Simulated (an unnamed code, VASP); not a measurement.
**GeSe in two plane-wave programs**

Aim: how closely do two programs agree when they are given the same cell, functional and k mesh? Of the first pair: The structure shown is the start of the unnamed-code relaxation below; VASP solves that cell, so the two are compared at the walk's first step.

Program: the unnamed code. Level of theory: plane waves, with VASP 6.6.1 beside it; PBE with D3(BJ). Results are calculated unless marked as measured.

## Step 1: The starting structure

The structure is orthorhombic, space group Pnma (No. 62). Conventional cell: a = 10.911 Å, b = 3.958 Å, c = 4.315 Å, α = 90.00°, β = 90.00°, γ = 90.00°. Nearest to Ge lie 3 Se at 2.65 to 2.66 Å. Nearest to Se lie 3 Ge at 2.65 to 2.66 Å. Farther neighbours and most contacts between anions are not listed.

Coordinates:

```cif
data_structure
_symmetry_space_group_name_H-M 'P 1'
_symmetry_Int_Tables_number 1
_cell_length_a 10.9107
_cell_length_b 3.9578
_cell_length_c 4.3146
_cell_angle_alpha 90.000
_cell_angle_beta 90.000
_cell_angle_gamma 90.000
_cell_volume 186.31
loop_
_atom_site_label
_atom_site_type_symbol
_atom_site_fract_x
_atom_site_fract_y
_atom_site_fract_z
_atom_site_occupancy
Ge1 Ge 0.11653 0.75000 0.90093 1
Ge2 Ge 0.61653 0.75000 0.59907 1
Ge3 Ge 0.38347 0.25000 0.40093 1
Ge4 Ge 0.88347 0.25000 0.09907 1
Se5 Se 0.85665 0.75000 0.50710 1
Se6 Se 0.35665 0.75000 0.99290 1
Se7 Se 0.64335 0.25000 0.00710 1
Se8 Se 0.14335 0.25000 0.49290 1
```

## Step 2: unnamed code: relaxation, PBE with D3(BJ)

The unnamed code runs on its PAW soft_1 files.

The two programs are compared at the cell with which this relaxation starts, whose forces are those of its first step.

input.yaml reads:

```yaml
crystal:
  lattice:
    - [10.9107237523, 0.0, 0.0]
    - [0.0, 3.9577892711, 0.0]
    - [0.0, 0.0, 4.3145973466]
  atoms:
    - { symbol: Ge, position: [0.1165324142, 0.75, 0.9009307581] }
    - { symbol: Ge, position: [0.6165324142, 0.75, 0.5990692419] }
    - { symbol: Ge, position: [0.3834675858, 0.25, 0.4009307581] }
    - { symbol: Ge, position: [0.8834675858, 0.25, 0.0990692419] }
    - { symbol: Se, position: [0.8566506149, 0.75, 0.5071047691] }
    - { symbol: Se, position: [0.3566506149, 0.75, -0.0071047691] }
    - { symbol: Se, position: [0.6433493851, 0.25, 1.0071047691] }
    - { symbol: Se, position: [0.1433493851, 0.25, 0.4928952309] }
kpoints:
  mp_grid: { grid: [4, 8, 8] }
hamiltonian:
  xc: pbe
  dispersion: d3bj
  pseudopotentials: { kind: paw, paw: { folder: soft_1 } }
scf:
  occupations: { method: gaussian, width: 0.02 }
output:
  forces: true
  stress: true
  eigenvalues: true
relax:
  adjacent_minimum: "off"
  f_tol: 0.001
  max_steps: 60
  cell: { stress_tol: 0.01, fix: [volume] }
```

On the command line:

```
$ dft run input.yaml --threads 4 --pin off --max-ram 16384MiB --backend cpu --events-out ev --progress --plain --runs-dir out
```

Numbers of over 12 decimals in the logs are rounded to 6 here.

The log of the run:

```text
Engine: dft, aarch64-unknown-linux-gnu
Pseudopotentials: kind: paw
Pseudopotential: Ge, paw, valence charge 14, recommended cutoff 420 eV (normal), soft_1/Ge.paw
Pseudopotential: Se, paw, valence charge 16, recommended cutoff 420 eV (normal), soft_1/Se.paw
Functional definition: PBE
  parameter kappa = 0.804
  parameter beta = 0.066725
  exchange = pbe_x(kappa = kappa, mu = beta*pi^2/3)
  correlation = pbe_c(beta = beta)
Crystal: 8 atoms, lattice volume = 186.314 Å³
Basis set: ecut = 420 eV, 3659 PW (Γ), exchange–correlation on 150×54×60 points (8 copies of the dense FFT grid, shifted against one another)
Bands: 72, of which v1, the nominal top of the filled ones, is band 60 counted from 1 (59 counted from 0)
Symmetry: 8 space group operations
Space group: Pnma (ITA 62), of the structure as read, at distance tolerance 5.7e-5 Å
k-points: 75 of 256
Non-local potential: Ge, projectors of the file, l = 0: 2, l = 1: 2, l = 2: 3, l = 3: 1
Non-local potential: Se, projectors of the file, l = 0: 2, l = 1: 2, l = 2: 3, l = 3: 1
PAW form: soft (Blöchl's): semilocal exchange-correlation on the pseudo side does not see the compensation charge
PAW one-centre angular grid: Ge, 590 points (default); XC on 64 Gauss nodes
PAW one-centre angular grid: Se, 590 points (default); XC on 64 Gauss nodes
Initial density: superposition of atomic densities (chi_scale 0.1, normalization cell, long waves kept (reshape's long-wave potential 0.02 eV rms))
Initial wavefunctions: pseudopotential atomic-orbital guess
Functional: x = pbe(κ = 0.804, μ = 0.219515), c = pbe(β = 0.066725)
SCF iter   1: F=—  HF=-39061.694511 eV  |F-HF|=—  |Δ(HF+E_count)|=         —  Δρ=3.46e-2  dr2=2.97e0  ethr=3.10e-3  ⟨swp⟩=6.2  Hψ=17378  notcnv=0
preconditioner: auto → Resta (q_TF=auto, 2.535 Å⁻¹)  ε∞=4.8  [insulator: Δε(μ)=0.094 eV  Ē_g=8.816 eV  σ=0.020 eV  W_gap=1.00  n_scr=56 (ndim 8)  ℏωp=17.2 eV  f_vac=0.000  D(μ)=0.00/eV (n_scr^D=0)  ε∞_Penn≈4.8]
SCF iter   2: F=—  HF=-39061.061001 eV  |F-HF|=—  |Δ(HF+E_count)|=   6.34e-1  Δρ=1.78e-2  dr2=7.97e-1  ethr=2.48e-3  ⟨swp⟩=2.0  Hψ=6686  notcnv=0  defer=438
SCF iter   3: F=—  HF=-39060.862690 eV  |F-HF|=—  |Δ(HF+E_count)|=   1.98e-1  Δρ=3.43e-3  dr2=2.75e-2  ethr=6.64e-4  ⟨swp⟩=3.4  Hψ=8491  notcnv=0  defer=438
SCF iter   4: F=—  HF=-39060.845526 eV  |F-HF|=—  |Δ(HF+E_count)|=   1.72e-2  Δρ=1.50e-3  dr2=4.07e-3  ethr=2.30e-5  ⟨swp⟩=2.9  Hψ=9031  notcnv=0  defer=438
SCF iter   5: F=—  HF=-39060.847494 eV  |F-HF|=—  |Δ(HF+E_count)|=   1.97e-3  Δρ=2.92e-4  dr2=2.19e-4  ethr=3.39e-6  ⟨swp⟩=2.0  Hψ=7819  notcnv=0  defer=438
SCF iter   6: F=—  HF=-39060.847568 eV  |F-HF|=—  |Δ(HF+E_count)|=   7.37e-5  Δρ=1.20e-4  dr2=2.72e-5  ethr=1.83e-7  ⟨swp⟩=2.0  Hψ=9462  notcnv=0  defer=438
SCF iter   7: F=—  HF=-39060.847614 eV  |F-HF|=—  |Δ(HF+E_count)|=   4.64e-5  Δρ=3.72e-5  dr2=3.12e-6  ethr=2.27e-8  ⟨swp⟩=2.0  Hψ=9900  notcnv=0  defer=438
SCF iter   8: F=—  HF=-39060.847617 eV  |F-HF|=—  |Δ(HF+E_count)|=   2.94e-6  Δρ=9.93e-6  dr2=1.72e-7  ethr=2.60e-9  ⟨swp⟩=2.0  Hψ=9462  notcnv=0  defer=438
SCF iter   9: F=-39060.847618 eV  HF=-39060.847618 eV  |F-HF|=5.54e-9  |Δ(HF+E_count)|=   2.89e-7  Δρ=1.75e-6  dr2=5.70e-9  ethr=8.33e-11  ⟨swp⟩=9.9  Hψ=21970  notcnv=0
[...]
SCF iter   5: F=—  HF=-39060.972289 eV  |F-HF|=—  |Δ(HF+E_count)|=   4.18e-9  Δρ=2.48e-7  dr2=1.38e-10  ethr=1.00e-12  ⟨swp⟩=2.0  Hψ=6965  notcnv=0
SCF iter   6: F=—  HF=-39060.972289 eV  |F-HF|=—  |Δ(HF+E_count)|=  2.04e-10  Δρ=8.15e-8  dr2=1.75e-11  ethr=1.00e-12  ⟨swp⟩=1.0  Hψ=5400  notcnv=0
SCF iter   7: F=—  HF=-39060.972289 eV  |F-HF|=—  |Δ(HF+E_count)|=    0.00e0  Δρ=3.62e-8  dr2=3.32e-12  ethr=1.00e-12  ⟨swp⟩=5.0  Hψ=19955  notcnv=0
SCF iter   8: F=-39060.972289 eV  HF=-39060.972289 eV  |F-HF|=1.46e-11  |Δ(HF+E_count)|=    0.00e0  Δρ=9.34e-9  dr2=1.22e-13  ethr=1.00e-12  ⟨swp⟩=4.2  Hψ=17740  notcnv=0
WARN: dispersion: an atom stands within reach of a switch of its C6 between two reference coordination numbers of its element: through that C6 alone, e_disp changes by 0.025 eV or more while the distances to its neighbours run over a stretch of 0.05 Å that contains this geometry (sites counted from 0 in the run's list of atoms or, in a supercell that it derives, in that cell's: here a list of 8) — site 0 (Ge): coordination number 3.280 (about 3.06 to 3.50 with every neighbour 0.05 Å farther or nearer), switch near 3.408 between the references 2.919 (weight 0.73) and 3.897 (weight 0.27), e_disp changing by some 0.03 eV; [rest of the remark cut]
SCF 10 converged in 8 iterations: F = -39060.972289 eV  dr2 = 1.22e-13
relax step  10: F+E_penalty+E_count = -39060.97228871 eV  Δ(F+E_penalty+E_count) = -6.787e-5 eV  max|allowed force component| = 2.089e-4 eV/Å  Δτ_max = 0.0000 Å  P = +0.688 GPa  Ω = 186.314 Å³  fix = [volume]  reactions: volume +0.688 GPa  stress off target by 2.16e-3 GPa on what of the cell is left free  SCF on the basis re-selected at this cell (its energy is not comparable with the rows above)  (8 SCF iters)
basis re-selected at this cell: Δ(F+E_penalty+E_count) = -6.787e-5 eV, ΔP = +0.003 GPa vs the last step (what re-selecting the basis moved, of the pressure what is left beyond the Pulay correction that the steps carried, after the strain that the cell walked since its last selection, with what the two solves' SCF thresholds leave and, on support functions, any second-order correction that the steps lacked; it is no m [...]
SCF converged after 8 iterations
Free energy (F): -39060.972289 eV
Harris-Foulkes:  -39060.972289 eV  (|F-HF|=1.46e-11)
Internal energy: -39060.972289 eV  (E = F + TS)
E sigma→0 (E₀):  -39060.972289 eV
Fermi energy:    8.565359 eV
--- Per-component energies (eV) ---
  E_band       = -2126.873794
  E_kinetic    = 805.926047
  E_local      = -18869.668883  (includes V_loc(G=0)·N_el)
  E_nonlocal   = -566.394272
  E_hartree    = 9499.609914
  E_xc         = -628.237630
  E_vxc        = -622.088059  (∫ρ·V_xc dr)
  E_paw        = -16548.492987  (= ΣΔE_a)
  E_vpaw       = -1873.867033  (= ΣTr[D̂ρ^β])
  E_aug_tail   = -0.001431  (compensation charges beyond the density's cutoff)
  E_ewald      = -12750.839977
  E_disp       = -2.873070  (pairwise vdW)
  E_smearing   = -0.000000  (= −TS)
  E_closure    = -0.000000  (closes the sum)
  Σ components = -39060.972289   (vs F -39060.972289, Δ=0.00e0)
--- Forces (eV/Å), atoms counted from 1 ---
  atom   1  Ge     0.00010318     0.00000000    -0.00011198
  atom   2  Ge     0.00010318    -0.00000000     0.00011198
  atom   3  Ge    -0.00010318     0.00000000    -0.00011198
  atom   4  Ge    -0.00010318    -0.00000000     0.00011198
  atom   5  Se     0.00020886     0.00000000    -0.00015700
  atom   6  Se     0.00020886    -0.00000000     0.00015700
  atom   7  Se    -0.00020886     0.00000000    -0.00015700
  atom   8  Se    -0.00020886    -0.00000000     0.00015700
  max |Σ_I F_I| component: 8.13e-20 eV/Å
--- Stress (GPa, compression-positive) ---
        0.688204       0.000000      -0.000000
        0.000000       0.685541      -0.000000
       -0.000000      -0.000000       0.689370
  P = ⅓ Tr σ = 0.6877 GPa (6.877 kbar)
--- Band table (eV; the first three rows and the last of 75) ---
  k-point 0: bands = [... 56 lower, 6.8183, 7.1303, 7.3638, 8.0028, 8.9262, 10.8858, 10.9155, 10.9304, ... 8 higher]
  k-point 1: bands = [... 56 lower, 6.8231, 7.1284, 7.3843, 7.9768, 8.9388, 10.5054, 10.9181, 11.0164, ... 8 higher]
  k-point 2: bands = [... 56 lower, 6.7948, 7.1603, 7.7895, 7.9588, 9.1947, 9.6986, 10.2906, 10.6655, ... 8 higher]
  k-point 74: bands = [... 56 lower, 6.7284, 6.7284, 6.7284, 6.7284, 10.7820, 10.7820, 10.7820, 10.7820, ... 8 higher]
--- Relaxed structure (9 steps of the walk, 8 accepted, 1 SCFs on fresh bases) ---
  F+E_penalty+E_count = -39060.97228871 eV   max|allowed force component| = 2.089e-4 eV/Å   (the final SCF, on the basis selected at the relaxed cell)
  cell:  # Å, volume = 186.3144 Å³
    - [10.914677, 0.0, 0.0]
    - [0.0, 3.872990, 0.0]
    - [0.0, 0.0, 4.407469]
  atoms:
    - { symbol: Ge, position: [0.122773, 0.750000, 0.887578] }
    - { symbol: Ge, position: [0.622773, 0.750000, 0.612422] }
    - { symbol: Ge, position: [0.377227, 0.250000, 0.387578] }
    - { symbol: Ge, position: [0.877227, 0.250000, 0.112422] }
    - { symbol: Se, position: [0.855048, 0.750000, 0.502019] }
    - { symbol: Se, position: [0.355048, 0.750000, -0.0020191] }
    - { symbol: Se, position: [0.644952, 0.250000, 1.002019] }
    - { symbol: Se, position: [0.144952, 0.250000, 0.497981] }
```

It took 2.8 min on 4 threads of Arm Neoverse V2, shared host; peak memory 1.1 GiB.

## Step 3: VASP: single point, PBE with D3(BJ), start cell, pair 1

The same cell, functional, mesh and smearing now go to VASP, with its own data sets.

Lines of VASP's logs that name or quote its potential files are left out.

INCAR reads:

```
SYSTEM = GeSe
PREC = Accurate
ENCUT = 410
EDIFF = 1E-06
NELM = 120
ISMEAR = 0
SIGMA = 0.02
LREAL = .FALSE.
ALGO = Normal
GGA = PE
IVDW = 12
NBANDS = 49
LORBIT = 11
LWAVE = .FALSE.
LCHARG = .FALSE.
ISIF = 2
LASPH = .TRUE.
GGA_COMPAT = .FALSE.
EFERMI = MIDGAP
KPAR = 2
```

POSCAR reads:

```
GeSe
1.0
   10.9107240000      0.0000000000      0.0000000000
    0.0000000000      3.9577890000      0.0000000000
    0.0000000000      0.0000000000      4.3145970000
Ge Se
4 4
Direct
    0.1165324134      0.7500000632      0.9009307242
    0.6165324134      0.7500000632      0.5990693916
    0.3834675866      0.2499999368      0.4009308401
    0.8834675866      0.2499999368      0.0990692758
    0.8566505761      0.7500000632      0.5071048351
    0.3566505761      0.7500000632      0.9928952808
    0.6433493323      0.2499999368      0.0071049509
    0.1433494239      0.2499999368      0.4928951649
```

KPOINTS reads:

```
Automatic mesh
0
Gamma
4 8 8
0 0 0
```

Potentials, in the order of the species: Ge_d and Se (PBE family, release 64).

On the command line:

```
$ mpirun -np 2 vasp_std
```

The log of the run:

```text
[banner, memory and clock lines left out]
running    2 mpi-ranks, on    1 nodes
 distrk:  each k-point on    1 cores,    2 groups
 distr:  one band on    1 cores,    1 groups

 POSCAR found type information on POSCAR GeSe
 POSCAR found :  2 types and       8 ions
 LDA part: xc-table for (Slater+PW92), standard interpolation
 POSCAR, INCAR and KPOINTS ok, starting setup
 FFT: planning ... GRIDC
 FFT: planning ... GRID_SOFT
 FFT: planning ... GRID
 WAVECAR not read
 entering main loop
       N       E                     dE             d eps       ncg     rms          rms(c)
DAV:   1     0.832751754954E+03    0.83275E+03   -0.32263E+04  9224   0.306E+03
DAV:   2     0.126827861771E+03   -0.70592E+03   -0.67800E+03  7358   0.853E+02
DAV:   3    -0.223844437395E+02   -0.14921E+03   -0.14258E+03  8629   0.208E+02
DAV:   4    -0.337885224267E+02   -0.11404E+02   -0.11216E+02  8747   0.644E+01
DAV:   5    -0.341528386322E+02   -0.36432E+00   -0.36288E+00  8512   0.118E+01    0.611E+00
DAV:   6    -0.337323131821E+02    0.42053E+00   -0.84364E-01 10293   0.495E+00    0.374E+00
DAV:   7    -0.337328901432E+02   -0.57696E-03   -0.29389E-01  9260   0.189E+00    0.133E+00
DAV:   8    -0.337321432115E+02    0.74693E-03   -0.28518E-02  9865   0.135E+00    0.200E-01
DAV:   9    -0.337322999988E+02   -0.15679E-03   -0.41023E-03  9180   0.526E-01    0.799E-02
DAV:  10    -0.337323804365E+02   -0.80438E-04   -0.41915E-04  8485   0.984E-02    0.335E-02
DAV:  11    -0.337324111630E+02   -0.30727E-04   -0.73867E-05  9539   0.619E-02    0.130E-02
DAV:  12    -0.337324068840E+02    0.42791E-05   -0.12937E-05  7325   0.176E-02    0.327E-03
DAV:  13    -0.337324072127E+02   -0.32871E-06   -0.23645E-06  6001   0.920E-03
   1 F= -.36592558E+02 E0= -.36592558E+02  d E =-.163861E-56
```

(Part 1 of 2 ends here.)

[Lines on the potential files, build, host, timing and source positions are cut from VASP's logs without a mark.]

[Logs are printed without paths, hosts, clocks, repeated set-up lines and the standing remarks that a program may print on its own settings, such as how far it seeks lower states.]

[Hosts, paths, dates, database ids (printed as entryN), source tags and the programs' standing remarks are cut or masked in the printed files.]

[VASP runs that did not converge can be left out without a line of their own.]
